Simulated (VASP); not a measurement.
# TiNCl (Pmmn) in VASP: single point with LDA

Aim: the single point of TiNCl with LDA.

Program: VASP 6.6.1. These are calculated values, not measurements. Logs are shortened: lines on timing, memory, paths and dates and some standing lists are left out, and cuts for length are marked.

## 1. The cell of the first run

It takes space group Pmmn (No. 59, orthorhombic). Conventional cell: a = 3.207 Å, b = 3.889 Å, c = 7.585 Å, α = 90.00°, β = 90.00°, γ = 90.00°. Ti (site symmetry mm2) has 4 N at 1.97 to 1.98 Å and 2 Cl at 2.41 Å within 2.6 Å. Within 2.7 Å of N (site symmetry mm2) lie 4 Ti at 1.97 to 1.98 Å and 4 N at 2.63 Å. Within 3.6 Å of Cl (site symmetry mm2) lie 2 Ti at 2.41 Å and 5 N at 2.95 to 3.33 Å and 6 Cl at 3.21 to 3.52 Å.

## 2. Single point, LDA

INCAR reads:

```
  ALGO = Normal
  EDIFF = 1E-6
  ENCUT = 1330
  GGA = CA
  GGA_COMPAT = False
  ISIF = 2
  ISMEAR = 0
  LASPH = True
  LCHARG = False
  LREAL = False
  LWAVE = False
  NBANDS = 33
  NELM = 120
  PREC = Accurate
  SIGMA = 0.01
```

KPOINTS reads:

```
k-points
0
Gamma
  6 6 4
```

POSCAR reads:

```
TiNCl
1.0
    3.2068994515      0.0000000000      0.0000000000
    0.0000000000      3.8891856223      0.0000000000
    0.0000000000      0.0000000000      7.5848303201
Ti N Cl
2 2 2
Direct
    0.0000000000      0.5000000000      0.0998022403
    0.5000000000      0.0000000000      0.9001977597
    0.5000000000      0.5000000000      0.9494136910
    0.0000000000      0.0000000000      0.0505863090
    0.5000000000      0.5000000000      0.3378226606
    0.0000000000      0.0000000000      0.6621773394
```

Potentials or basis: VASP PAW LDA potentials, release 64 (Ti_sv, N_h, Cl).

On the command line:

```bash
cat potpaw_LDA.64/Ti_sv/POTCAR potpaw_LDA.64/N_h/POTCAR potpaw_LDA.64/Cl/POTCAR > POTCAR
mpirun -np 1 vasp_std > vasp.out
```

OUTCAR:

```text
EDIFF = 1E-6
   ENCUT = 1330
   GGA = CA
   ISIF = 2
   ISMEAR = 0
   LASPH = True
   LREAL = False
   NELM = 120
   PREC = Accurate

 ion  position               nearest neighbor table
   1  0.000  0.500  0.100-   3 1.97   3 1.97   4 1.98   4 1.98   5 2.41   5 2.41
   2  0.500  0.000  0.900-   4 1.97   4 1.97   3 1.98   3 1.98   6 2.41   6 2.41
   3  0.500  0.500  0.949-   1 1.97   1 1.97   2 1.98   2 1.98
   4  0.000  0.000  0.051-   2 1.97   2 1.97   1 1.98   1 1.98
   5  0.500  0.500  0.338-   1 2.41   1 2.41
   6  0.000  0.000  0.662-   2 2.41   2 2.41

  LATTYP: Found a simple orthorhombic cell.
 ALAT       =     3.2068994515
 B/A-ratio  =     1.2127557103
 C/A-ratio  =     2.3651600042

  Lattice vectors:

 A1 = (   3.2068994515,   0.0000000000,   0.0000000000)
 A2 = (   0.0000000000,   3.8891856223,   0.0000000000)
 A3 = (   0.0000000000,   0.0000000000,   7.5848303201)

Analysis of symmetry for initial positions (statically):
=====================================================================
 Subroutine PRICEL returns:
 Original cell was already a primitive cell.

 Routine SETGRP: Setting up the symmetry group for a
 simple orthorhombic supercell.

 Subroutine GETGRP returns: Found  8 space group operations
 (whereof  4 operations were pure point group operations)
 out of a pool of  8 trial point group operations.

The static configuration has the point symmetry C_2v.
 The point group associated with its full space group is D_2h.

Analysis of symmetry for dynamics (positions and initial velocities):
=====================================================================
 Subroutine PRICEL returns:
 Original cell was already a primitive cell.

 Routine SETGRP: Setting up the symmetry group for a
 simple orthorhombic supercell.

 Subroutine GETGRP returns: Found  8 space group operations
 (whereof  4 operations were pure point group operations)
 out of a pool of  8 trial point group operations.

The dynamic configuration has the point symmetry C_2v.
 The point group associated with its full space group is D_2h.

 Subroutine INISYM returns: Found  8 space group operations
 (whereof  4 operations are pure point group operations),
 and found     1 'primitive' translations

----------------------------------------------------------------------------------------

                                     Primitive cell

[... 95 lines left out ...]
   LASPH  =      T    aspherical Exc in radial PAW
   ENCUT  = 1330.0 eV  97.75 Ry    9.89 a.u.   9.54 11.56 22.55*2*pi/ulx,y,z
   NELM   =    120;   NELMIN=  2; NELMDL= -5     # of ELM steps
   EDIFF  = 0.1E-05   stopping-criterion for ELM
   LREAL  =      F    real-space projection
   EDIFFG = 0.1E-04   stopping-criterion for IOM
   NSW    =      0    number of steps for IOM
   IBRION =     -1    ionic relax: 0-MD 1-quasi-New 2-CG
   NFREE  =      0    steps in history (QN), initial steepest desc. (CG)
   ISIF   =      2    stress and relaxation
   ISYM   =      2    0-nonsym 1-usesym 2-fastsym
   POTIM  = 0.5000    time-step for ionic-motion
   TEBEG  =    0.0;   TEEND  =   0.0 temperature during run
   PSTRESS=    0.0 pullay stress
   NELECT =      48.0000    total number of electrons
   NUPDOWN=      -1.0000    fix difference up-down
   EMIN   =  10.00;   EMAX   =-10.00  energy-range for DOS
   EFERMI =   0.00;   METHOD = LEGACY
   ISMEAR =     0;   SIGMA  =   0.01  broadening in eV -4-tet -1-fermi 0-gaus
   EFERMI_NEDOS =   21; number of points for ismear=-14 and -15
   IALGO  =     38    algorithm
   IMIX   =      4    mixing-type and parameters
     AMIX     =   0.40;   BMIX     =  1.00
     AMIX_MAG =   1.60;   BMIX_MAG =  1.00
  volume/ion in A,a.u.               =      15.77       106.40
  Fermi-wavevector in a.u.,A,eV,Ry     =   1.305746  2.467502 23.197551  1.704972
  Thomas-Fermi vector in A             =   2.436594
   LORBIT       =      0    0 simple, 1 ext, 2 COOP (PROOUT), +10 PAW based schemes
   GGA     = CA    functional components
   LHFCALC =     F    Hartree Fock is set to
   AEXX    =    0.0000 exact exchange contribution
   IVDW    =     0    specifies the selected vdW correction
   LEPSILON=     F    determine dielectric tensor
   LRPA    =     F    only Hartree local field effects (RPA)
 non-spin polarized calculation
 Gauss-broadening in eV      SIGMA  =   0.01
  energy-cutoff  :     1330.00
  volume of cell :       94.60
 maximum number of plane-waves:     10457
 NGX is ok and might be reduce to    40
   NGX = 19   NGY = 23   NGZ = 45

 number of electron      47.9999999 magnetization

 Free energy of the ion-electron system (eV)
  ---------------------------------------------------
  ext. energy  EPLUGINS =         0.00000000
  ---------------------------------------------------
  free energy    TOTEN  =       -49.77936607 eV

  energy without entropy =      -49.77936607  energy(sigma->0) =      -49.77936607

 E-fermi :   4.5503     XC(G=0): -10.4927

 val. band max:        4.3392078181   @ k =   0.0000   0.0000   0.0000
 cond. band min:       4.8041689291   @ k =   0.0000   0.0000   0.0000
 fundamental gap:      0.4649611109
 Fermi energy:         4.5502504096

 k-point     1 :       0.0000    0.0000    0.0000
  band No.  band energies     occupation
      1     -52.2352      2.00000
      2     -52.1432      2.00000
      3     -29.0010      2.00000
      4     -28.9998      2.00000
      5     -28.8547      2.00000
      6     -28.8222      2.00000
[... 853 lines left out ...]
     32       8.4455      0.00000
     33       9.5448      0.00000

 [... further k-points ...]
[... 5 lines left out ...]
  --------------------------------------------------------------------------------------
  -------------------------------------------------------------------------------------
  Total        0.2396146      0.3067273      0.1267244      0.0000000      0.0000000      0.0000000
  in kB        4.0582049      5.1948522      2.1462537      0.0000000      0.0000000      0.0000000
  external PRESSURE =       3.7997702 kB  Pullay stress =       0.0000000 kB

 VOLUME and BASIS-vectors are now :
 -----------------------------------------------------------------------------
  energy-cutoff  :     1330.00
  volume of cell :       94.60
      direct lattice vectors                 reciprocal lattice vectors
     3.206899451  0.000000000  0.000000000     0.311827675  0.000000000  0.000000000
     0.000000000  3.889185622  0.000000000     0.000000000  0.257123238  0.000000000
     0.000000000  0.000000000  7.584830320     0.000000000  0.000000000  0.131842106

 POSITION                                       TOTAL-FORCE (eV/Angst)
 -----------------------------------------------------------------------------------
      0.00000      1.94459      0.75698         0.000000      0.000000      0.066232
      1.60345      0.00000      6.82785         0.000000      0.000000     -0.066232
      1.60345      1.94459      7.20114         0.000000      0.000000     -0.043906
      0.00000      0.00000      0.38369         0.000000      0.000000      0.043906
      1.60345      1.94459      2.56233         0.000000      0.000000      0.010122
      0.00000      0.00000      5.02250         0.000000      0.000000     -0.010122
 -----------------------------------------------------------------------------------
    total drift:                                0.000000      0.000000      0.000000

  FREE ENERGIE OF THE ION-ELECTRON SYSTEM (eV)
  ---------------------------------------------------
  free  energy   TOTEN  =       -49.7793660729 eV

  energy  without entropy=      -49.7793660729  energy(sigma->0) =      -49.77936607
```

OSZICAR:

```text
N       E                     dE             d eps       ncg     rms          rms(c)
DAV:   1     0.809778584133E+03    0.80978E+03   -0.38907E+04  3168   0.305E+03
DAV:   2     0.837432733375E+02   -0.72604E+03   -0.69458E+03  3185   0.690E+02
DAV:   3    -0.520297990703E+02   -0.13577E+03   -0.12666E+03  5393   0.212E+02
DAV:   4    -0.628788853381E+02   -0.10849E+02   -0.10792E+02  4526   0.619E+01
DAV:   5    -0.635596601167E+02   -0.68077E+00   -0.68050E+00  4703   0.136E+01    0.295E+01
DAV:   6    -0.511493880243E+02    0.12410E+02   -0.67586E+01  4362   0.714E+01    0.130E+01
DAV:   7    -0.502249076853E+02    0.92448E+00   -0.17745E+01  4288   0.360E+01    0.951E+00
DAV:   8    -0.497844806666E+02    0.44043E+00   -0.16136E+00  4020   0.121E+01    0.347E+00
DAV:   9    -0.498323875545E+02   -0.47907E-01   -0.50102E-01  5144   0.516E+00    0.232E+00
DAV:  10    -0.497831142596E+02    0.49273E-01   -0.24754E-01  4410   0.545E+00    0.505E-01
DAV:  11    -0.497794806436E+02    0.36336E-02   -0.15641E-02  4407   0.999E-01    0.180E-01
DAV:  12    -0.497793658808E+02    0.11476E-03   -0.20587E-03  4320   0.266E-01    0.475E-02
DAV:  13    -0.497793753889E+02   -0.95082E-05   -0.22428E-04  5053   0.109E-01    0.394E-02
DAV:  14    -0.497793660562E+02    0.93327E-05   -0.58256E-05  4294   0.721E-02    0.756E-03
DAV:  15    -0.497793660729E+02   -0.16730E-07   -0.41189E-06  3534   0.147E-02
   1 F= -.49779366E+02 E0= -.49779366E+02  d E =0.000000E+00
```

Run time: 10 min. Hardware: 1 thread of Intel Xeon Platinum 8259CL at 2.50GHz (Skylake/Cascade Lake), shared host; peak memory 0.69 GiB.

Results:

| Quantity | Value |
| --- | --- |
| Free energy | -49.7794 eV |
| Pressure | 0.4 GPa |
| Largest force | 0.066 eV/Å |
| Band gap on the k mesh | 0.47 eV |

Forces in eV/Å, atoms in the order of the input:
```
Ti   0.000  0.000  0.066
Ti   0.000  0.000 -0.066
N    0.000  0.000 -0.044
N    0.000  0.000  0.044
Cl   0.000  0.000  0.010
Cl   0.000  0.000 -0.010
```

Stress tensor (GPa, compression positive):
```
0.41 0.00 0.00
0.00 0.52 0.00
0.00 0.00 0.21
```

Levels at points of the mesh, in eV from the valence-band top:
```
           k point  band 21  band 22  band 23  band 24  band 25  band 26  band 27  band 28
(0.00, 0.00, 0.00)    -1.92    -1.75    -0.82     0.00     0.46     1.76     2.14     2.27
(0.50, 0.00, 0.00)    -1.76    -1.76    -1.33    -1.33     2.02     2.02     2.06     2.06
(0.00, 0.50, 0.00)    -2.41    -2.41    -1.69    -1.69     1.44     1.44     2.32     2.32
(0.50, 0.50, 0.00)    -2.51    -2.51    -2.31    -2.31     1.99     1.99     2.24     2.24
(0.00, 0.00, 0.50)    -2.22    -1.69    -1.01     0.00     0.47     1.75     2.00     2.25
(0.50, 0.00, 0.50)    -1.76    -1.76    -1.37    -1.37     1.96     1.96     2.05     2.05
(0.00, 0.50, 0.50)    -1.68    -1.68    -1.53    -1.53     1.43     1.43     2.31     2.31
(0.50, 0.50, 0.50)    -2.60    -2.60    -2.09    -2.09     2.03     2.03     2.19     2.19
```
